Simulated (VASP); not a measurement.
# SrMg (Pm-3m) in VASP: a series of runs

Aim: see how the results for SrMg move with the level of theory and the settings. Levels: LDA, BLYP+D3(BJ). Tasks: single point, relaxation of cell and atoms.

Everything below comes from runs of VASP 6.6.1. Logs are shortened: lines on timing, memory, paths and dates and some standing lists are left out, and cuts for length are marked.

## (1) The cell of the first run

It takes space group Pm-3m (No. 221, cubic). The conventional cell has a = 4.053 Å, b = 4.053 Å, c = 4.053 Å, α = 90.00°, β = 90.00°, γ = 90.00°. Sr (site symmetry m-3m) has 8 Mg at 3.51 Å and 6 Sr at 4.05 Å within 4.6 Å. Within 4.6 Å of Mg (site symmetry m-3m) lie 8 Sr at 3.51 Å and 6 Mg at 4.05 Å.

## (2) Single point, LDA

Input file INCAR:

```
SYSTEM = SrMg
ALGO = Normal
EDIFF = 1E-6
ENCUT = 600
GGA = CA
GGA_COMPAT = .False.
ISIF = 2
ISMEAR = 1
LASPH = .True.
LCHARG = .True.
LELF = .True.
LREAL = .False.
LVHAR = .True.
LWAVE = .False.
NBANDS = 13
NELM = 120
PREC = Accurate
SIGMA = 0.1
```

Input file KPOINTS:

```
k-points
0
Gamma
  5 5 5
  0 0 0
```

Input file POSCAR:

```
SrMg
1.0
    4.0531991778      0.0000000000      0.0000000000
    0.0000000000      4.0531991778      0.0000000000
    0.0000000000      0.0000000000      4.0531991778
Sr Mg
1 1
Direct
    0.5000000000      0.5000000000      0.5000000000
    0.0000000000      0.0000000000      0.0000000000
```

Potentials or basis: VASP PAW LDA potentials, release 64 (Sr_sv, Mg).

Command:

```sh
> cat potpaw_LDA.64/Sr_sv/POTCAR potpaw_LDA.64/Mg/POTCAR > POTCAR
> mpirun -np 1 vasp_std > vasp.out
```

OUTCAR:

```text
SYSTEM = SrMg
   EDIFF = 1E-6
   ENCUT = 600
   GGA = CA
   ISIF = 2
   ISMEAR = 1
   LASPH = .True.
   LREAL = .False.
   NELM = 120
   PREC = Accurate

 ion  position               nearest neighbor table
   1  0.500  0.500  0.500-   2 3.51   2 3.51   2 3.51   2 3.51   2 3.51   2 3.51   2 3.51   2 3.51

   2  0.000  0.000  0.000-   1 3.51   1 3.51   1 3.51   1 3.51   1 3.51   1 3.51   1 3.51   1 3.51

  LATTYP: Found a simple cubic cell.
 ALAT       =     4.0531991778

  Lattice vectors:

 A1 = (   4.0531991778,   0.0000000000,   0.0000000000)
 A2 = (   0.0000000000,   4.0531991778,   0.0000000000)
 A3 = (   0.0000000000,   0.0000000000,   4.0531991778)

Analysis of symmetry for initial positions (statically):
=====================================================================
 Subroutine PRICEL returns:
 Original cell was already a primitive cell.

 Routine SETGRP: Setting up the symmetry group for a
 simple cubic supercell.

 Subroutine GETGRP returns: Found 48 space group operations
 (whereof 48 operations were pure point group operations)
 out of a pool of 48 trial point group operations.

The static configuration has the point symmetry O_h .

Analysis of symmetry for dynamics (positions and initial velocities):
=====================================================================
 Subroutine PRICEL returns:
 Original cell was already a primitive cell.

 Routine SETGRP: Setting up the symmetry group for a
 simple cubic supercell.

 Subroutine GETGRP returns: Found 48 space group operations
 (whereof 48 operations were pure point group operations)
 out of a pool of 48 trial point group operations.

The dynamic configuration has the point symmetry O_h .

 Subroutine INISYM returns: Found 48 space group operations
 (whereof 48 operations are pure point group operations),
 and found     1 'primitive' translations

----------------------------------------------------------------------------------------

                                     Primitive cell

  volume of cell :      66.5877

  direct lattice vectors                    reciprocal lattice vectors
     4.053199178  0.000000000  0.000000000     0.246718692  0.000000000  0.000000000
     0.000000000  4.053199178  0.000000000     0.000000000  0.246718692  0.000000000
     0.000000000  0.000000000  4.053199178     0.000000000  0.000000000  0.246718692

  length of vectors
     4.053199178  4.053199178  4.053199178     0.246718692  0.246718692  0.246718692

  position of ions in fractional coordinates (direct lattice)
     0.500000000  0.500000000  0.500000000
     0.000000000  0.000000000  0.000000000

  ion indices of the primitive-cell ions
   primitive index   ion index
                 1           1
                 2           2

----------------------------------------------------------------------------------------

 KPOINTS: k-points

Automatic generation of k-mesh.
 Grid dimensions read from file:
 generate k-points for:    5    5    5

 Generating k-lattice:

  Cartesian coordinates                     Fractional coordinates (reciprocal lattice)
     0.049343738  0.000000000  0.000000000     0.200000000  0.000000000  0.000000000
     0.000000000  0.049343738  0.000000000     0.000000000  0.200000000  0.000000000
     0.000000000  0.000000000  0.049343738     0.000000000  0.000000000  0.200000000

  Length of vectors
     0.049343738  0.049343738  0.049343738

  Shift w.r.t. Gamma in fractional coordinates (k-lattice)
     0.000000000  0.000000000  0.000000000

 Subroutine IBZKPT returns following result:
 ===========================================

 Found     10 irreducible k-points:

 Following reciprocal coordinates:
            Coordinates               Weight
  0.000000  0.000000  0.000000      1.000000
  0.200000  0.000000  0.000000      6.000000
  0.400000  0.000000  0.000000      6.000000
  0.200000  0.200000  0.000000     12.000000
  0.400000  0.200000  0.000000     24.000000
  0.400000  0.400000  0.000000     12.000000
  0.200000  0.200000  0.200000      8.000000
  0.400000  0.200000  0.200000     24.000000
  0.400000  0.400000  0.200000     24.000000
  0.400000  0.400000  0.400000      8.000000
   k-points           NKPTS =     10   k-points in BZ     NKDIM =     10   number of bands    NBANDS=     13
   number of dos      NEDOS =    301   number of ions     NIONS =      2
   total plane-waves  NPLWV =  32768
   dimension x,y,z NGX =    32 NGY =   32 NGZ =   32
   dimension x,y,z NGXF=    64 NGYF=   64 NGZF=   64
   ions per type =               1   1
   NGX,Y,Z   is equivalent  to a cutoff of  13.13, 13.13, 13.13 a.u.
   NGXF,Y,Z  is equivalent  to a cutoff of  26.25, 26.25, 26.25 a.u.
 SYSTEM =  SrMg
   PREC   = accura    normal or accurate (medium, high low for compatibility)
   ISTART =      0    job   : 0-new  1-cont  2-samecut
   ICHARG =      2    charge: 1-file 2-atom 10-const
   ISPIN  =      1    spin polarized calculation?
   LNONCOLLINEAR =      F non collinear calculations
   LSORBIT =      F    spin-orbit coupling
   LASPH  =      T    aspherical Exc in radial PAW
   ENCUT  =  600.0 eV  44.10 Ry    6.64 a.u.   8.10  8.10  8.10*2*pi/ulx,y,z
   NELM   =    120;   NELMIN=  2; NELMDL= -5     # of ELM steps
   EDIFF  = 0.1E-05   stopping-criterion for ELM
   LREAL  =      F    real-space projection
   EDIFFG = 0.1E-04   stopping-criterion for IOM
   NSW    =      0    number of steps for IOM
   IBRION =     -1    ionic relax: 0-MD 1-quasi-New 2-CG
   NFREE  =      0    steps in history (QN), initial steepest desc. (CG)
   ISIF   =      2    stress and relaxation
   ISYM   =      2    0-nonsym 1-usesym 2-fastsym
   POTIM  = 0.5000    time-step for ionic-motion
   TEBEG  =    0.0;   TEEND  =   0.0 temperature during run
   PSTRESS=    0.0 pullay stress
   NELECT =      12.0000    total number of electrons
   NUPDOWN=      -1.0000    fix difference up-down
   EMIN   =  10.00;   EMAX   =-10.00  energy-range for DOS
   EFERMI =   0.00;   METHOD = LEGACY
   ISMEAR =     1;   SIGMA  =   0.10  broadening in eV -4-tet -1-fermi 0-gaus
   EFERMI_NEDOS =   21; number of points for ismear=-14 and -15
   IALGO  =     38    algorithm
   IMIX   =      4    mixing-type and parameters
     AMIX     =   0.40;   BMIX     =  1.00
     AMIX_MAG =   1.60;   BMIX_MAG =  1.00
  volume/ion in A,a.u.               =      33.29       224.68
  Fermi-wavevector in a.u.,A,eV,Ry     =   0.924707  1.747442 11.634101  0.855082
  Thomas-Fermi vector in A             =   2.050482
   LORBIT       =      0    0 simple, 1 ext, 2 COOP (PROOUT), +10 PAW based schemes
   GGA     = CA    functional components
   LHFCALC =     F    Hartree Fock is set to
   AEXX    =    0.0000 exact exchange contribution
   IVDW    =     0    specifies the selected vdW correction
   LEPSILON=     F    determine dielectric tensor
   LRPA    =     F    only Hartree local field effects (RPA)
 non-spin polarized calculation
 Methfessel and Paxton  Order N= 1 SIGMA  =   0.10
  energy-cutoff  :      600.00
  volume of cell :       66.59
 maximum number of plane-waves:      2257
   NGX = 17   NGY = 17   NGZ = 17

 number of electron      11.9999999 magnetization

 Free energy of the ion-electron system (eV)
  ---------------------------------------------------
  ext. energy  EPLUGINS =         0.00000000
  ---------------------------------------------------
  free energy    TOTEN  =        -3.94122354 eV

  energy without entropy =       -3.93845481  energy(sigma->0) =       -3.94030063

 E-fermi :   2.0416     XC(G=0):  -8.4557

 val. band max:        2.0034726225   @ k =   0.4000   0.4000   0.2000
 cond. band min:       2.2282463661   @ k =   0.4000   0.4000   0.0000
 fundamental gap:      0.2247737436
 Fermi energy:         2.0416029459

 k-point     1 :       0.0000    0.0000    0.0000
  band No.  band energies     occupation
      1     -33.5455      2.00000
      2     -15.5996      2.00000
      3     -15.5996      2.00000
      4     -15.5996      2.00000
      5      -2.8995      2.00000
      6       2.8317     -0.00000
      7       2.8317     -0.00000
      8       6.0924      0.00000
      9       6.0924      0.00000
     10       6.0924      0.00000
     11       6.7879      0.00000
     12       6.7879      0.00000
     13       6.7879      0.00000

 k-point     2 :       0.2000    0.0000    0.0000
  band No.  band energies     occupation
      1     -33.5418      2.00000
      2     -15.6720      2.00000
      3     -15.5932      2.00000
      4     -15.5932      2.00000
      5      -2.4566      2.00000
      6       2.2781     -0.00415
      7       3.0762     -0.00000
      8       5.1482      0.00000
      9       5.1482      0.00000
     10       5.8207      0.00000
     11       6.9054      0.00000
     12       7.8627      0.00000
     13       7.8627      0.00000

 k-point     3 :       0.4000    0.0000    0.0000
  band No.  band energies     occupation
      1     -33.5359      2.00000
      2     -15.7858      2.00000
      3     -15.5828      2.00000
      4     -15.5828      2.00000
      5      -1.2467      2.00000
      6       0.5316      2.00000
      7       3.6061     -0.00000
      8       4.4235      0.00000
      9       4.4235      0.00000
     10       7.1163      0.00000
     11       7.2628      0.00000
     12       7.5925      0.00000
     13       9.1265      0.00000
[... 81 lines left out ...]
 k-point     9 :       0.4000    0.4000    0.2000
  band No.  band energies     occupation
      1     -33.5231      2.00000
      2     -15.7509      2.00000
      3     -15.7486      2.00000
      4     -15.6318      2.00000
      5      -0.0604      2.00000
      6       1.7274      2.00008
      7       2.0035      1.59630
      8       3.5770     -0.00000
      9       4.7471      0.00000
     10       5.2237      0.00000
     11       6.2719      0.00000
     12       8.2287      0.00000
     13       8.4639      0.00000

 k-point    10 :       0.4000    0.4000    0.4000
  band No.  band energies     occupation
      1     -33.5175      2.00000
      2     -15.7369      2.00000
      3     -15.7341      2.00000
      4     -15.7341      2.00000
      5       0.6452      2.00000
      6       1.6589      2.00000
      7       1.6589      2.00000
      8       3.8389     -0.00000
      9       4.8084      0.00000
     10       5.2042      0.00000
     11       5.2042      0.00000
     12       8.6915      0.00000
     13       8.6915      0.00000

------------------------ aborting loop because EDIFF is reached ----------------------------------------

  FORCE on cell =-STRESS in cart. coord.  units (eV):
  Direction    XX          YY          ZZ          XY          YZ          ZX
  --------------------------------------------------------------------------------------
  -------------------------------------------------------------------------------------
  Total       -0.0752032     -0.0752032     -0.0752032      0.0000000      0.0000000     -0.0000000
  in kB       -1.8094771     -1.8094771     -1.8094771      0.0000000      0.0000000     -0.0000000
  external PRESSURE =      -1.8094771 kB  Pullay stress =       0.0000000 kB

 VOLUME and BASIS-vectors are now :
 -----------------------------------------------------------------------------
  energy-cutoff  :      600.00
  volume of cell :       66.59
      direct lattice vectors                 reciprocal lattice vectors
     4.053199178  0.000000000  0.000000000     0.246718692  0.000000000  0.000000000
     0.000000000  4.053199178  0.000000000     0.000000000  0.246718692  0.000000000
     0.000000000  0.000000000  4.053199178     0.000000000  0.000000000  0.246718692

 POSITION                                       TOTAL-FORCE (eV/Angst)
 -----------------------------------------------------------------------------------
      2.02660      2.02660      2.02660         0.000000      0.000000      0.000000
      0.00000      0.00000      0.00000         0.000000      0.000000      0.000000
 -----------------------------------------------------------------------------------
    total drift:                                0.000000     -0.000000     -0.000000

  FREE ENERGIE OF THE ION-ELECTRON SYSTEM (eV)
  ---------------------------------------------------
  free  energy   TOTEN  =        -3.9412235418 eV

  energy  without entropy=       -3.9384548062  energy(sigma->0) =       -3.94030063
```

It took 6.6 s on 1 thread of Intel Xeon 8481C, shared host; peak memory 0.16 GiB.

What came out:

```
Free energy            : -3.9412 eV
Pressure               : -0.2 GPa
Band gap on the k mesh : zero (bands 6 and 7 overlap by 1.17 eV)
```

## (3) Relaxation of cell and atoms, BLYP+D3(BJ)

This run uses another cell than the first one, of 36.79 Å³/atom.

Input file INCAR:

```
PREC = Accurate
ENCUT = 600
EDIFF = 1E-7
ISMEAR = 1
SIGMA = 0.1
LREAL = F
LASPH = T
NELM = 120
ALGO = Normal
ISIF = 3
LWAVE = F
LCHARG = F
GGA = B5
ALDAX = 1.0
AGGAX = 1.0
AGGAC = 1.0
ALDAC = 0.0
IVDW = 12
VDW_S6 = 1.0
VDW_S8 = 2.6996
VDW_A1 = 0.4298
VDW_A2 = 4.2359
IBRION = 2
NSW = 80
EDIFFG = -0.05
GGA_COMPAT = F
NELMIN = 4
```

Input file KPOINTS:

```
Automatic mesh
0
Gamma
  5 5 5
```

Input file POSCAR:

```
SrMg
1.0
    4.1903200000      0.0000000000      0.0000000000
    0.0000000000      4.1903200000      0.0000000000
    0.0000000000      0.0000000000      4.1903200000
Sr Mg
1 1
Direct
    0.5000000000      0.5000000000      0.5000000000
    0.0000000000      0.0000000000      0.0000000000
```

Potentials or basis: VASP PAW PBE potentials, release 64 (Sr_sv, Mg).

Command:

```sh
> cat potpaw_PBE.64/Sr_sv/POTCAR potpaw_PBE.64/Mg/POTCAR > POTCAR
> mpirun -np 1 vasp_std > vasp.out
```

Run time: 63 s. Hardware: 1 thread of Intel Xeon 8481C, shared host; peak memory 0.22 GiB.

It converged, with:

| Property | Result |
| --- | --- |
| Free energy | -3.0825 eV |
| Relaxed volume | 33.38 Å³/atom |
| Relaxed cell | a = 4.057 Å, b = 4.057 Å, c = 4.057 Å, α = 90.00°, β = 90.00°, γ = 90.00° |
| Space group after relaxing (to 0.1 Å) | Pm-3m (No. 221) |
| Energy gained by relaxing | 22.3 meV/atom |
| Ionic steps | 3 |
| Pressure after relaxing | 0.0 GPa |
| Band gap on the k mesh | zero (bands 6 and 7 overlap by 1.27 eV) |
| Dispersion energy per atom | -0.627 eV |

Step by step:
| step | energy change (eV) | largest force (eV/Å) | pressure (GPa) | volume (Å³) |
| --- | --- | --- | --- | --- |
| 1 | 0.0000 | 0.0000 | -1.90 | 73.58 |
| 2 | -0.0388 | 0.0000 | -0.76 | 69.02 |
| 3 | -0.0445 | 0.0000 | -0.04 | 66.76 |

Final structure:
```yaml
crystal:
  lattice:
    - [4.05666, 0.00000, 0.00000]
    - [0.00000, 4.05666, 0.00000]
    - [0.00000, 0.00000, 4.05666]
  atoms:
    - { symbol: Sr, position: [0.50000, 0.50000, 0.50000] }
    - { symbol: Mg, position: [0.00000, 0.00000, 0.00000] }
```

Levels at points of the mesh, in eV from the Fermi level:
| k point | band 4 | band 5 | band 6 | band 7 | band 8 | band 9 |
| --- | --- | --- | --- | --- | --- | --- |
| (0.00, 0.00, 0.00) | -17.93 | -4.92 | 0.87 | 0.87 | 4.03 | 4.03 |

Caveat: the PAW data sets were made with another functional, which shifts forces and pressure a little.

The gap in the log of VASP goes by the Fermi energy; the results here count the filled bands.